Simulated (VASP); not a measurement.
# NdAu (Pm-3m) in VASP: electric field gradients with r2SCAN

Aim: the electric field gradients of NdAu with r2SCAN.

All numbers are computed with VASP 6.6.1; they aren't measurements. Logs are shortened: lines on timing, memory, paths and dates and some standing lists are left out, and cuts for length are marked.

### 1 The cell of the first run

The structure is cubic, space group Pm-3m (No. 221). Conventional cell: a = 3.695 Å, b = 3.695 Å, c = 3.695 Å, α = 90.00°, β = 90.00°, γ = 90.00°. Nd (site symmetry m-3m) has 8 Au at 3.20 Å and 6 Nd at 3.69 Å within 4.2 Å. Within 4.2 Å of Au (site symmetry m-3m) lie 8 Nd at 3.20 Å and 6 Au at 3.69 Å.

### 2 Electric field gradients, r2SCAN, collinear spin, ferromagnetic start

File POSCAR:

```
NdAu
1.0
    3.6947820900      0.0000000000      0.0000000000
    0.0000000000      3.6947820900      0.0000000000
    0.0000000000      0.0000000000      3.6947820900
Nd Au
1 1
Direct
    0.5000000000      0.5000000000      0.5000000000
    0.0000000000      0.0000000000      0.0000000000
```

File INCAR.step1:

```
SYSTEM = NdAu
ALGO = Normal ; EDIFF = 1E-4
ENCUT = 520 ; GGA = PE
ISMEAR = -1 ; ISPIN = 2
LASPH = .TRUE. ; LCHARG = .FALSE.
LMAXMIX = 6 ; LREAL = .FALSE.
LWAVE = .TRUE. ; MAGMOM = 3 0
NBANDS = 24 ; NELM = 150
PREC = Accurate ; SIGMA = 0.05
```

File INCAR.step2:

```
SYSTEM = NdAu
ALGO = Normal ; EDIFF = 1E-8
ENCUT = 520 ; ISIF = 2
ISMEAR = -1 ; ISPIN = 2
ISTART = 1 ; LASPH = .TRUE.
LCHARG = .FALSE. ; LEFG = .TRUE.
LMAXMIX = 6 ; LMIXTAU = .TRUE.
LORBIT = 11 ; LREAL = .FALSE.
LWAVE = .FALSE. ; MAGMOM = 3 0
METAGGA = R2SCAN ; NBANDS = 24
NELM = 150 ; PREC = Accurate
SIGMA = 0.05
```

File KPOINTS:

```
k-points
0
G
  11 11 11
  0 0 0
```

Potentials or basis: VASP PAW PBE potentials, release 64 (Nd, Au).

Started as:

```console
$ cat potpaw_PBE.64/Nd/POTCAR potpaw_PBE.64/Au/POTCAR > POTCAR
$ cp INCAR.step1 INCAR
$ mpirun -np 1 vasp_std > vasp.out
$ cp INCAR.step2 INCAR
$ mpirun -np 1 vasp_std > vasp.out
```

OUTCAR:

```text
SYSTEM = NdAu
   EDIFF = 1E-8
   ENCUT = 520
   ISIF = 2
   ISMEAR = -1
   ISPIN = 2
   ISTART = 1
   LASPH = .TRUE.
   LORBIT = 11
   LREAL = .FALSE.
   METAGGA = R2SCAN
   NELM = 150
   PREC = Accurate

 ion  position               nearest neighbor table
   1  0.500  0.500  0.500-   2 3.20   2 3.20   2 3.20   2 3.20   2 3.20   2 3.20   2 3.20   2 3.20

   2  0.000  0.000  0.000-   1 3.20   1 3.20   1 3.20   1 3.20   1 3.20   1 3.20   1 3.20   1 3.20

  LATTYP: Found a simple cubic cell.
 ALAT       =     3.6947820900

  Lattice vectors:

 A1 = (   3.6947820900,   0.0000000000,   0.0000000000)
 A2 = (   0.0000000000,   3.6947820900,   0.0000000000)
 A3 = (   0.0000000000,   0.0000000000,   3.6947820900)

Analysis of symmetry for initial positions (statically):
=====================================================================
 Subroutine PRICEL returns:
 Original cell was already a primitive cell.

 Routine SETGRP: Setting up the symmetry group for a
 simple cubic supercell.

 Subroutine GETGRP returns: Found 48 space group operations
 (whereof 48 operations were pure point group operations)
 out of a pool of 48 trial point group operations.

The static configuration has the point symmetry O_h .

Analysis of symmetry for dynamics (positions and initial velocities):
=====================================================================
 Subroutine PRICEL returns:
 Original cell was already a primitive cell.

 Routine SETGRP: Setting up the symmetry group for a
 simple cubic supercell.

 Subroutine GETGRP returns: Found 48 space group operations
 (whereof 48 operations were pure point group operations)
 out of a pool of 48 trial point group operations.

The dynamic configuration has the point symmetry O_h .

Analysis of structural, dynamic, and magnetic symmetry:
=====================================================================
 Subroutine PRICEL returns:
 Original cell was already a primitive cell.

 Routine SETGRP: Setting up the symmetry group for a
 simple cubic supercell.

 Subroutine GETGRP returns: Found 48 space group operations
 (whereof 48 operations were pure point group operations)
 out of a pool of 48 trial point group operations.

The overall configuration has the point symmetry O_h .

 Subroutine INISYM returns: Found 48 space group operations
 (whereof 48 operations are pure point group operations),
 and found     1 'primitive' translations

----------------------------------------------------------------------------------------

                                     Primitive cell

  volume of cell :      50.4390

  direct lattice vectors                    reciprocal lattice vectors
     3.694782090  0.000000000  0.000000000     0.270651956  0.000000000  0.000000000
     0.000000000  3.694782090  0.000000000     0.000000000  0.270651956  0.000000000
     0.000000000  0.000000000  3.694782090     0.000000000  0.000000000  0.270651956

  length of vectors
     3.694782090  3.694782090  3.694782090     0.270651956  0.270651956  0.270651956

  position of ions in fractional coordinates (direct lattice)
     0.500000000  0.500000000  0.500000000
     0.000000000  0.000000000  0.000000000

  ion indices of the primitive-cell ions
   primitive index   ion index
                 1           1
                 2           2

----------------------------------------------------------------------------------------

 KPOINTS: k-points

Automatic generation of k-mesh.
 Grid dimensions read from file:
 generate k-points for:   11   11   11

 Generating k-lattice:

  Cartesian coordinates                     Fractional coordinates (reciprocal lattice)
     0.024604723  0.000000000  0.000000000     0.090909091  0.000000000  0.000000000
     0.000000000  0.024604723  0.000000000     0.000000000  0.090909091  0.000000000
     0.000000000  0.000000000  0.024604723     0.000000000  0.000000000  0.090909091

  Length of vectors
     0.024604723  0.024604723  0.024604723

  Shift w.r.t. Gamma in fractional coordinates (k-lattice)
     0.000000000  0.000000000  0.000000000

 Subroutine IBZKPT returns following result:
 ===========================================

 Found     56 irreducible k-points:

 Following reciprocal coordinates:
            Coordinates               Weight
  0.000000  0.000000  0.000000      1.000000
  0.090909  0.000000  0.000000      6.000000
  0.181818  0.000000  0.000000      6.000000
  0.272727  0.000000  0.000000      6.000000
  0.363636  0.000000  0.000000      6.000000
  0.454545  0.000000  0.000000      6.000000
[... 16 lines left out ...]
  0.181818  0.090909  0.090909     24.000000
  0.272727  0.090909  0.090909     24.000000
 [... further k-points ...]
   k-points           NKPTS =     56   k-points in BZ     NKDIM =     56   number of bands    NBANDS=     24
   number of dos      NEDOS =    301   number of ions     NIONS =      2
   total plane-waves  NPLWV =  21952
   dimension x,y,z NGX =    28 NGY =   28 NGZ =   28
   dimension x,y,z NGXF=    56 NGYF=   56 NGZF=   56
   ions per type =               1   1
   NGX,Y,Z   is equivalent  to a cutoff of  12.60, 12.60, 12.60 a.u.
   NGXF,Y,Z  is equivalent  to a cutoff of  25.20, 25.20, 25.20 a.u.
 SYSTEM =  NdAu
   PREC   = accura    normal or accurate (medium, high low for compatibility)
   ISTART =      1    job   : 0-new  1-cont  2-samecut
   ICHARG =      0    charge: 1-file 2-atom 10-const
   ISPIN  =      2    spin polarized calculation?
   LNONCOLLINEAR =      F non collinear calculations
   LSORBIT =      F    spin-orbit coupling
   LASPH  =      T    aspherical Exc in radial PAW
   ENCUT  =  520.0 eV  38.22 Ry    6.18 a.u.   6.87  6.87  6.87*2*pi/ulx,y,z
   NELM   =    150;   NELMIN=  2; NELMDL=  0     # of ELM steps
   EDIFF  = 0.1E-07   stopping-criterion for ELM
   LREAL  =      F    real-space projection
   EDIFFG = 0.1E-06   stopping-criterion for IOM
   NSW    =      0    number of steps for IOM
   IBRION =     -1    ionic relax: 0-MD 1-quasi-New 2-CG
   NFREE  =      0    steps in history (QN), initial steepest desc. (CG)
   ISIF   =      2    stress and relaxation
   ISYM   =      2    0-nonsym 1-usesym 2-fastsym
   POTIM  = 0.5000    time-step for ionic-motion
   TEBEG  =    0.0;   TEEND  =   0.0 temperature during run
   PSTRESS=    0.0 pullay stress
   NELECT =      25.0000    total number of electrons
   NUPDOWN=      -1.0000    fix difference up-down
   EMIN   =  10.00;   EMAX   =-10.00  energy-range for DOS
   EFERMI =   0.00;   METHOD = LEGACY
   ISMEAR =    -1;   SIGMA  =   0.05  broadening in eV -4-tet -1-fermi 0-gaus
   EFERMI_NEDOS =   21; number of points for ismear=-14 and -15
   IALGO  =     38    algorithm
   IMIX   =      4    mixing-type and parameters
     AMIX     =   0.40;   BMIX     =  1.00
     AMIX_MAG =   1.60;   BMIX_MAG =  1.00
  volume/ion in A,a.u.               =      25.22       170.19
  Fermi-wavevector in a.u.,A,eV,Ry     =   1.295585  2.448301 22.837940  1.678541
  Thomas-Fermi vector in A             =   2.427096
   LORBIT       =     11    0 simple, 1 ext, 2 COOP (PROOUT), +10 PAW based schemes
   METAGGA = R2SCAN    functional components
   LHFCALC =     F    Hartree Fock is set to
   AEXX    =    0.0000 exact exchange contribution
   IVDW    =     0    specifies the selected vdW correction
   LEPSILON=     F    determine dielectric tensor
   LRPA    =     F    only Hartree local field effects (RPA)
 spin polarized calculation
  energy-cutoff  :      520.00
  volume of cell :       50.44
 maximum number of plane-waves:      1374
 NGX is ok and might be reduce to    28
   NGX = 13   NGY = 13   NGZ = 13

 number of electron      25.0000001 magnetization       3.9377211

 Free energy of the ion-electron system (eV)
  ---------------------------------------------------
  ext. energy  EPLUGINS =         0.00000000
  ---------------------------------------------------
  free energy    TOTEN  =       -85.33696760 eV

  energy without entropy =      -85.28883959  energy(sigma->0) =      -85.31290360

 E-fermi :   6.6084     XC(G=0): -11.5882

 val. band max:        6.6075283199   @ k =   0.3636   0.1818   0.0000
 cond. band min:       6.6098744969   @ k =   0.4545   0.3636   0.0909
 fundamental gap:      0.0023461770
 Fermi energy:         6.6083868135

 spin component 1

 k-point     1 :       0.0000    0.0000    0.0000
  band No.  band energies     occupation
      1     -31.8235      1.00000
      2     -12.4132      1.00000
      3     -12.4119      1.00000
      4     -12.4119      1.00000
      5      -0.5395      1.00000
      6       0.8735      1.00000
[... 16 lines left out ...]
     23      13.0143      0.00000
     24      13.0144      0.00000
[... 598 lines left out ...]
      2     -12.7908      1.00000
      3     -12.4376      1.00000
      4     -12.4322      1.00000
      5       0.7764      1.00000
      6       1.1599      1.00000
[... 16 lines left out ...]
     23      12.3869      0.00000
     24      15.4864      0.00000

 [... further k-points ...]

 spin component 2

 k-point     1 :       0.0000    0.0000    0.0000
  band No.  band energies     occupation
      1     -29.9874      1.00000
      2     -11.0317      1.00000
      3     -11.0317      1.00000
      4     -11.0315      1.00000
      5      -0.0850      1.00000
      6       0.9819      1.00000
[... 16 lines left out ...]
     23      13.9459      0.00000
     24      13.9460      0.00000
[... 598 lines left out ...]
      2     -11.4526      1.00000
      3     -11.0595      1.00000
      4     -11.0533      1.00000
      5       1.1623      1.00000
      6       1.2324      1.00000
[... 16 lines left out ...]
     23      13.4581      0.00000
     24      16.2197      0.00000

 [... further k-points ...]
[... 5 lines left out ...]
  --------------------------------------------------------------------------------------
  -------------------------------------------------------------------------------------
  Total        0.5029506      0.5029506      0.5029506      0.0000000      0.0000000      0.0000000
  in kB       15.9760498     15.9760498     15.9760498      0.0000000      0.0000000      0.0000000
  external PRESSURE =      15.9760498 kB  Pullay stress =       0.0000000 kB

 VOLUME and BASIS-vectors are now :
 -----------------------------------------------------------------------------
  energy-cutoff  :      520.00
  volume of cell :       50.44
      direct lattice vectors                 reciprocal lattice vectors
     3.694782090  0.000000000  0.000000000     0.270651956  0.000000000  0.000000000
     0.000000000  3.694782090  0.000000000     0.000000000  0.270651956  0.000000000
     0.000000000  0.000000000  3.694782090     0.000000000  0.000000000  0.270651956

 POSITION                                       TOTAL-FORCE (eV/Angst)
 -----------------------------------------------------------------------------------
      1.84739      1.84739      1.84739         0.000000      0.000000      0.000000
      0.00000      0.00000      0.00000         0.000000      0.000000      0.000000
 -----------------------------------------------------------------------------------
    total drift:                               -0.000000      0.000000      0.000000

  FREE ENERGIE OF THE ION-ELECTRON SYSTEM (eV)
  ---------------------------------------------------
  free  energy   TOTEN  =       -85.3369676016 eV

  energy  without entropy=      -85.2888395894  energy(sigma->0) =      -85.31290360

 Electric field gradients (V/A^2)
---------------------------------------------------------------------
 ion       V_xx      V_yy      V_zz      V_xy      V_xz      V_yz
---------------------------------------------------------------------
   1      -0.000    -0.000    -0.000     0.000     0.000     0.000
   2      -0.000    -0.000     0.000     0.000     0.000    -0.000
---------------------------------------------------------------------

 Electric field gradients after diagonalization (V/A^2)
 (convention: |V_zz| > |V_xx| > |V_yy|)
----------------------------------------------------------------------
 ion       V_xx      V_yy      V_zz     asymmetry (V_yy - V_xx)/ V_zz
----------------------------------------------------------------------
   1      -0.000    -0.000    -0.000      -0.174
   2      -0.000    -0.000     0.000       0.066
----------------------------------------------------------------------

           NMR quadrupolar parameters

 Cq : quadrupolar parameter    Cq=e*Q*V_zz/h
 eta: asymmetry parameters     (V_yy - V_xx)/ V_zz
 Q  : nuclear electric quadrupole moment in mb (millibarn)
----------------------------------------------------------------------
 ion       Cq(MHz)       eta       Q (mb)
----------------------------------------------------------------------
   1      -0.000      -0.174       1.000
   2       0.000       0.066       1.000
----------------------------------------------------------------------

 total charge

# of ion       s       p       d       f       tot
--------------------------------------------------
    1        2.026   5.413   0.397   3.406  11.242
    2        0.800   0.285   8.665   0.000   9.750
--------------------------------------------------
tot          2.825   5.698   9.063   3.406  20.992

 magnetization (x)

# of ion       s       p       d       f       tot
--------------------------------------------------
    1       -0.014  -0.245   0.099   3.369   3.209
    2       -0.016   0.063  -0.021   0.000   0.026
--------------------------------------------------
tot         -0.030  -0.182   0.079   3.369   3.235
```

It took 9.2 min on 1 thread of Intel Xeon 6975P-C (Granite Rapids), shared host; peak memory 0.28 GiB.

What came out:

* Free energy: -85.3370 eV
* Pressure: 1.6 GPa
* Net moment: 3.94 μB per cell
* Site moments: Nd +3.21; Au +0.03 μB
* Largest electric field gradient by atom: under 0.05 V/Å² on every atom
* Valence electrons inside the program's atomic spheres: Nd 11.24; Au 9.75

Levels at points of the mesh, in eV from the Fermi level:
Spin up:
```tsv
k point	band 11	band 12	band 13	band 14	band 15	band 16	band 17	band 18
(0.00, 0.00, 0.00)	-0.87	-0.19	-0.19	-0.19	0.96	0.96	1.91	1.91
```
Spin down:
```tsv
k point	band 6	band 7	band 8	band 9	band 10	band 11	band 12	band 13	band 14	band 15
(0.00, 0.00, 0.00)	-5.63	-5.63	-4.61	-4.61	-4.61	1.80	1.80	3.09	3.09	3.10
```

Caveat: the magnetic or orbital state may not be the lowest; the PAW data sets were made with another functional, which shifts forces and pressure a little; spin-orbit coupling is left out, which moves the levels of the heavy elements; semilocal functionals describe open f shells poorly, which spoils levels, moments and volumes. The state reached can hang on the start; a lower one may exist.
